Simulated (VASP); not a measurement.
# Li (Im-3m) in VASP: a series of runs

Runs on Li. Level: PBE. Tasks: single point.

Everything below comes from runs of VASP 6.6.1. Logs are shortened: lines on timing, memory, paths and dates and some standing lists are left out, and cuts for length are marked.

**1. The crystal as given**

The structure is cubic, space group Im-3m (No. 229). The conventional cell has a = 3.509 Å, b = 3.509 Å, c = 3.509 Å, α = 90.00°, β = 90.00°, γ = 90.00°. Li (site symmetry m-3m) is surrounded by 8 Li at 3.04 Å.

**2. Single point, PBE**

Input file INCAR:

```
SYSTEM = Li
PREC = Accurate
ENCUT = 520
EDIFF = 1E-7
ISMEAR = 0
SIGMA = 0.023
LREAL = .False.
LASPH = .True.
NELM = 80
ALGO = Normal
ISIF = 2
LWAVE = .False.
LCHARG = .False.
GGA = PE
NBANDS = 8
```

Input file KPOINTS:

```
Automatic mesh
0
Gamma
  11 11 11
  0 0 0
```

Input file POSCAR:

```
Li
1.0
   -1.7546500000      1.7546500000      1.7546500000
    1.7546500000     -1.7546500000      1.7546500000
    1.7546500000      1.7546500000     -1.7546500000
Li
1
Direct
    0.0000000000      0.0000000000      0.0000000000
```

Potentials or basis: VASP PAW PBE potentials, release 64 (Li_sv).

Run with:

```bash
$ cat potpaw_PBE.64/Li_sv/POTCAR > POTCAR
$ mpirun -np 1 vasp_std > vasp.out
```

OUTCAR:

```text
SYSTEM = Li
   PREC = Accurate
   ENCUT = 520
   EDIFF = 1E-7
   ISMEAR = 0
   LREAL = .False.
   LASPH = .True.
   NELM = 80
   ISIF = 2
   GGA = PE

 ion  position               nearest neighbor table
   1  0.000  0.000  0.000-

  LATTYP: Found a body centered cubic cell.
 ALAT       =     3.5093000000

  Lattice vectors:

 A1 = (  -1.7546500000,   1.7546500000,   1.7546500000)
 A2 = (   1.7546500000,  -1.7546500000,   1.7546500000)
 A3 = (   1.7546500000,   1.7546500000,  -1.7546500000)

Analysis of symmetry for initial positions (statically):
=====================================================================
 Subroutine PRICEL returns:
 Original cell was already a primitive cell.

 Routine SETGRP: Setting up the symmetry group for a
 body centered cubic supercell.

 Subroutine GETGRP returns: Found 48 space group operations
 (whereof 48 operations were pure point group operations)
 out of a pool of 48 trial point group operations.

The static configuration has the point symmetry O_h .

Analysis of symmetry for dynamics (positions and initial velocities):
=====================================================================
 Subroutine PRICEL returns:
 Original cell was already a primitive cell.

 Routine SETGRP: Setting up the symmetry group for a
 body centered cubic supercell.

 Subroutine GETGRP returns: Found 48 space group operations
 (whereof 48 operations were pure point group operations)
 out of a pool of 48 trial point group operations.

The dynamic configuration has the point symmetry O_h .

 Subroutine INISYM returns: Found 48 space group operations
 (whereof 48 operations are pure point group operations),
 and found     1 'primitive' translations

----------------------------------------------------------------------------------------

                                     Primitive cell

  volume of cell :      21.6088

  direct lattice vectors                    reciprocal lattice vectors
    -1.754650000  1.754650000  1.754650000     0.000000000  0.284957114  0.284957114
     1.754650000 -1.754650000  1.754650000     0.284957114  0.000000000  0.284957114
     1.754650000  1.754650000 -1.754650000     0.284957114  0.284957114  0.000000000

  length of vectors
     3.039142950  3.039142950  3.039142950     0.402990215  0.402990215  0.402990215

  position of ions in fractional coordinates (direct lattice)
     0.000000000  0.000000000  0.000000000

  ion indices of the primitive-cell ions
   primitive index   ion index
                 1           1

----------------------------------------------------------------------------------------

 KPOINTS: Automatic mesh

Automatic generation of k-mesh.
 Grid dimensions read from file:
 generate k-points for:   11   11   11

 Generating k-lattice:

  Cartesian coordinates                     Fractional coordinates (reciprocal lattice)
     0.000000000  0.025905192  0.025905192     0.090909091  0.000000000  0.000000000
     0.025905192  0.000000000  0.025905192     0.000000000  0.090909091  0.000000000
     0.025905192  0.025905192  0.000000000     0.000000000  0.000000000  0.090909091

  Length of vectors
     0.036635474  0.036635474  0.036635474

  Shift w.r.t. Gamma in fractional coordinates (k-lattice)
     0.000000000  0.000000000  0.000000000

 Subroutine IBZKPT returns following result:
 ===========================================

 Found     56 irreducible k-points:

 Following reciprocal coordinates:
            Coordinates               Weight
  0.000000  0.000000  0.000000      1.000000
  0.090909  0.000000  0.000000     12.000000
  0.181818  0.000000  0.000000     12.000000
  0.272727  0.000000  0.000000     12.000000
  0.363636  0.000000  0.000000     12.000000
  0.454545  0.000000  0.000000     12.000000
[... 16 lines left out ...]
  0.272727  0.181818  0.090909     48.000000
  0.363636  0.181818  0.090909     24.000000
 [... further k-points ...]
   k-points           NKPTS =     56   k-points in BZ     NKDIM =     56   number of bands    NBANDS=      8
   number of dos      NEDOS =    301   number of ions     NIONS =      1
   total plane-waves  NPLWV =  13824
   dimension x,y,z NGX =    24 NGY =   24 NGZ =   24
   dimension x,y,z NGXF=    48 NGYF=   48 NGZF=   48
   ions per type =               1
   NGX,Y,Z   is equivalent  to a cutoff of  13.13, 13.13, 13.13 a.u.
   NGXF,Y,Z  is equivalent  to a cutoff of  26.26, 26.26, 26.26 a.u.
 SYSTEM =  Li
   PREC   = accura    normal or accurate (medium, high low for compatibility)
   ISTART =      0    job   : 0-new  1-cont  2-samecut
   ICHARG =      2    charge: 1-file 2-atom 10-const
   ISPIN  =      1    spin polarized calculation?
   LNONCOLLINEAR =      F non collinear calculations
   LSORBIT =      F    spin-orbit coupling
   LASPH  =      T    aspherical Exc in radial PAW
   ENCUT  =  520.0 eV  38.22 Ry    6.18 a.u.   5.65  5.65  5.65*2*pi/ulx,y,z
   NELM   =     80;   NELMIN=  2; NELMDL= -5     # of ELM steps
   EDIFF  = 0.1E-06   stopping-criterion for ELM
   LREAL  =      F    real-space projection
   EDIFFG = 0.1E-05   stopping-criterion for IOM
   NSW    =      0    number of steps for IOM
   IBRION =     -1    ionic relax: 0-MD 1-quasi-New 2-CG
   NFREE  =      0    steps in history (QN), initial steepest desc. (CG)
   ISIF   =      2    stress and relaxation
   ISYM   =      2    0-nonsym 1-usesym 2-fastsym
   POTIM  = 0.5000    time-step for ionic-motion
   TEBEG  =    0.0;   TEEND  =   0.0 temperature during run
   PSTRESS=    0.0 pullay stress
   NELECT =       3.0000    total number of electrons
   NUPDOWN=      -1.0000    fix difference up-down
   EMIN   =  10.00;   EMAX   =-10.00  energy-range for DOS
   EFERMI =   0.00;   METHOD = LEGACY
   ISMEAR =     0;   SIGMA  =   0.02  broadening in eV -4-tet -1-fermi 0-gaus
   EFERMI_NEDOS =   21; number of points for ismear=-14 and -15
   IALGO  =     38    algorithm
   IMIX   =      4    mixing-type and parameters
     AMIX     =   0.40;   BMIX     =  1.00
     AMIX_MAG =   1.60;   BMIX_MAG =  1.00
  volume/ion in A,a.u.               =      21.61       145.82
  Fermi-wavevector in a.u.,A,eV,Ry     =   0.847692  1.601906  9.776898  0.718582
  Thomas-Fermi vector in A             =   1.963238
   LORBIT       =      0    0 simple, 1 ext, 2 COOP (PROOUT), +10 PAW based schemes
   GGA     = PE    functional components
   LHFCALC =     F    Hartree Fock is set to
   AEXX    =    0.0000 exact exchange contribution
   IVDW    =     0    specifies the selected vdW correction
   LEPSILON=     F    determine dielectric tensor
   LRPA    =     F    only Hartree local field effects (RPA)
 non-spin polarized calculation
 Gauss-broadening in eV      SIGMA  =   0.02
  energy-cutoff  :      520.00
  volume of cell :       21.61
 maximum number of plane-waves:       603
   NGX = 11   NGY = 11   NGZ = 11

 number of electron       2.9999991 magnetization

 Free energy of the ion-electron system (eV)
  ---------------------------------------------------
  ext. energy  EPLUGINS =         0.00000000
  ---------------------------------------------------
  free energy    TOTEN  =        -1.90412253 eV

  energy without entropy =       -1.90376362  energy(sigma->0) =       -1.90394307

 E-fermi :   0.4425     XC(G=0):  -6.8905

 val. band max:        0.4292414122   @ k =  -0.3636   0.4545   0.0909
 cond. band min:       0.4716235391   @ k =   0.4545   0.0000   0.0000
 fundamental gap:      0.0423821268
 Fermi energy:         0.4425204236

 k-point     1 :       0.0000    0.0000    0.0000
  band No.  band energies     occupation
      1     -46.1878      2.00000
      2      -3.0246      2.00000
      3      14.4009      0.00000
      4      14.4009      0.00000
      5      14.4009      0.00000
      6      19.0435      0.00000
      7      19.0435      0.00000
      8      19.0435      0.00000

 k-point     2 :       0.0909    0.0000    0.0000
  band No.  band energies     occupation
      1     -46.1865      2.00000
      2      -2.8717      2.00000
      3      13.3884      0.00000
      4      13.7220      0.00000
      5      14.1475      0.00000
      6      17.3847      0.00000
      7      17.5710      0.00000
      8      19.0568      0.00000

 k-point     3 :       0.1818    0.0000    0.0000
  band No.  band energies     occupation
      1     -46.1833      2.00000
      2      -2.4131      2.00000
      3      10.8507      0.00000
      4      12.5378      0.00000
      5      13.4922      0.00000
      6      15.9995      0.00000
      7      16.5602      0.00000
      8      18.9222      0.00000

 k-point     4 :       0.2727    0.0000    0.0000
  band No.  band energies     occupation
      1     -46.1792      2.00000
      2      -1.6524      2.00000
      3       8.0958      0.00000
      4      11.5027      0.00000
      5      12.7398      0.00000
      6      14.8024      0.00000
      7      16.4370      0.00000
      8      19.5306      0.00000

 k-point     5 :       0.3636    0.0000    0.0000
  band No.  band energies     occupation
      1     -46.1753      2.00000
      2      -0.6198      2.00000
      3       5.6476      0.00000
      4      10.7782      0.00000
      5      12.1466      0.00000
      6      14.0011      0.00000
      7      16.5772      0.00000
      8      20.6258      0.00000

 k-point     6 :       0.4545    0.0000    0.0000
  band No.  band energies     occupation
      1     -46.1730      2.00000
      2       0.4716      0.07354
      3       3.8327      0.00000
      4      10.4091      0.00000
      5      11.8297      0.00000
      6      13.5999      0.00000
      7      16.7423      0.00000
      8      21.8387      0.00000

 k-point     7 :       0.0909    0.0909    0.0000
  band No.  band energies     occupation
      1     -46.1843      2.00000
      2      -2.5657      2.00000
      3      12.1707      0.00000
      4      12.2489      0.00000
      5      13.3667      0.00000
      6      16.6957      0.00000
      7      16.9609      0.00000
      8      18.9448      0.00000

 k-point     8 :       0.1818    0.0909    0.0000
  band No.  band energies     occupation
      1     -46.1806      2.00000
      2      -1.9541      2.00000
      3       9.4908      0.00000
      4      11.1179      0.00000
      5      12.4344      0.00000
      6      16.3666      0.00000
      7      16.5594      0.00000
      8      19.2515      0.00000

 k-point     9 :       0.2727    0.0909    0.0000
  band No.  band energies     occupation
      1     -46.1766      2.00000
      2      -1.0466      2.00000
      3       6.8692      0.00000
      4      10.2700      0.00000
      5      11.6476      0.00000
      6      15.7403      0.00000
      7      16.6994      0.00000
      8      20.0264      0.00000

 k-point    10 :       0.3636    0.0909    0.0000
  band No.  band energies     occupation
      1     -46.1735      2.00000
      2       0.0830      2.00000
      3       4.6698      0.00000
      4       9.7457      0.00000
      5      11.1419      0.00000
      6      15.2786      0.00000
      7      16.9878      0.00000
      8      21.1272      0.00000
[... 78 lines left out ...]
 k-point    18 :       0.1818    0.0909    0.0909
  band No.  band energies     occupation
      1     -46.1780      2.00000
      2      -1.3445      2.00000
      3       8.2172      0.00000
      4       9.8466      0.00000
      5      10.5012      0.00000
      6      17.5770      0.00000
      7      17.8116      0.00000
      8      20.6963      0.00000

 k-point    19 :       0.2727    0.0909    0.0909
  band No.  band energies     occupation
      1     -46.1746      2.00000
      2      -0.2989      2.00000
      3       5.7728      0.00000
      4       9.1065      0.00000
      5       9.9373      0.00000
      6      17.4292      0.00000
      7      18.1264      0.00000
      8      21.3514      0.00000

 k-point    20 :       0.3636    0.0909    0.0909
  band No.  band energies     occupation
      1     -46.1726      2.00000
      2       0.8430      0.00000
      3       3.9146      0.00000
      4       8.7308      0.00000
      5       9.6496      0.00000
      6      17.2372      0.00000
      7      18.3462      0.00000
      8      22.4447      0.00000

 k-point    21 :      -0.0909    0.0909    0.0909
  band No.  band energies     occupation
      1     -46.1854      2.00000
      2      -2.7183      2.00000
      3      12.9452      0.00000
      4      12.9453      0.00000
      5      13.7904      0.00000
      6      16.1142      0.00000
      7      18.2440      0.00000
      8      18.2440      0.00000

 k-point    22 :       0.1818    0.1818    0.0909
  band No.  band energies     occupation
      1     -46.1750      2.00000
      2      -0.4304      2.00000
      3       6.7718      0.00000
      4       7.9228      0.00000
      5       9.7992      0.00000
      6      18.6405      0.00000
      7      18.8286      0.00000
      8      21.7365      0.00000

 k-point    23 :       0.2727    0.1818    0.0909
  band No.  band energies     occupation
      1     -46.1728      2.00000
      2       0.7455      0.00000
      3       4.8050      0.00000
      4       7.1329      0.00000
      5       9.4157      0.00000
      6      19.0532      0.00000
      7      19.6149      0.00000
      8      22.5811      0.00000

 k-point    24 :       0.3636    0.1818    0.0909
  band No.  band energies     occupation
      1     -46.1719      2.00000
      2       1.6552      0.00000
      3       3.5770      0.00000
      4       6.9154      0.00000
      5       9.2887      0.00000
      6      19.1039      0.00000
      7      20.0108      0.00000
      8      23.2686      0.00000

 [... further k-points ...]
[... 5 lines left out ...]
  --------------------------------------------------------------------------------------
  -------------------------------------------------------------------------------------
  Total       -0.1164106     -0.1164106     -0.1164106      0.0000000     -0.0000000      0.0000000
  in kB       -8.6312080     -8.6312080     -8.6312080      0.0000000     -0.0000000      0.0000000
  external PRESSURE =      -8.6312080 kB  Pullay stress =       0.0000000 kB

 VOLUME and BASIS-vectors are now :
 -----------------------------------------------------------------------------
  energy-cutoff  :      520.00
  volume of cell :       21.61
      direct lattice vectors                 reciprocal lattice vectors
    -1.754650000  1.754650000  1.754650000     0.000000000  0.284957114  0.284957114
     1.754650000 -1.754650000  1.754650000     0.284957114  0.000000000  0.284957114
     1.754650000  1.754650000 -1.754650000     0.284957114  0.284957114  0.000000000

 POSITION                                       TOTAL-FORCE (eV/Angst)
 -----------------------------------------------------------------------------------
      0.00000      0.00000      0.00000         0.000000      0.000000      0.000000
 -----------------------------------------------------------------------------------
    total drift:                               -0.000000      0.000000     -0.000000

  FREE ENERGIE OF THE ION-ELECTRON SYSTEM (eV)
  ---------------------------------------------------
  free  energy   TOTEN  =        -1.9041225251 eV

  energy  without entropy=       -1.9037636168  energy(sigma->0) =       -1.90394307
```

Run time: 8.4 s. Hardware: 1 thread of Intel Xeon 8259CL, shared host; peak memory 0.13 GiB.

Results:

```yaml
Free_energy: -1.9041 eV
Band_gap_on_the_k_mesh: none (metal or under the smearing width)
```

Caveat: the cutoff is under 1.25 times the usual one of these potentials, so pressure, stress and relaxed cells hold a basis-set (Pulay) error.

(Continued in part 2 of 2.)
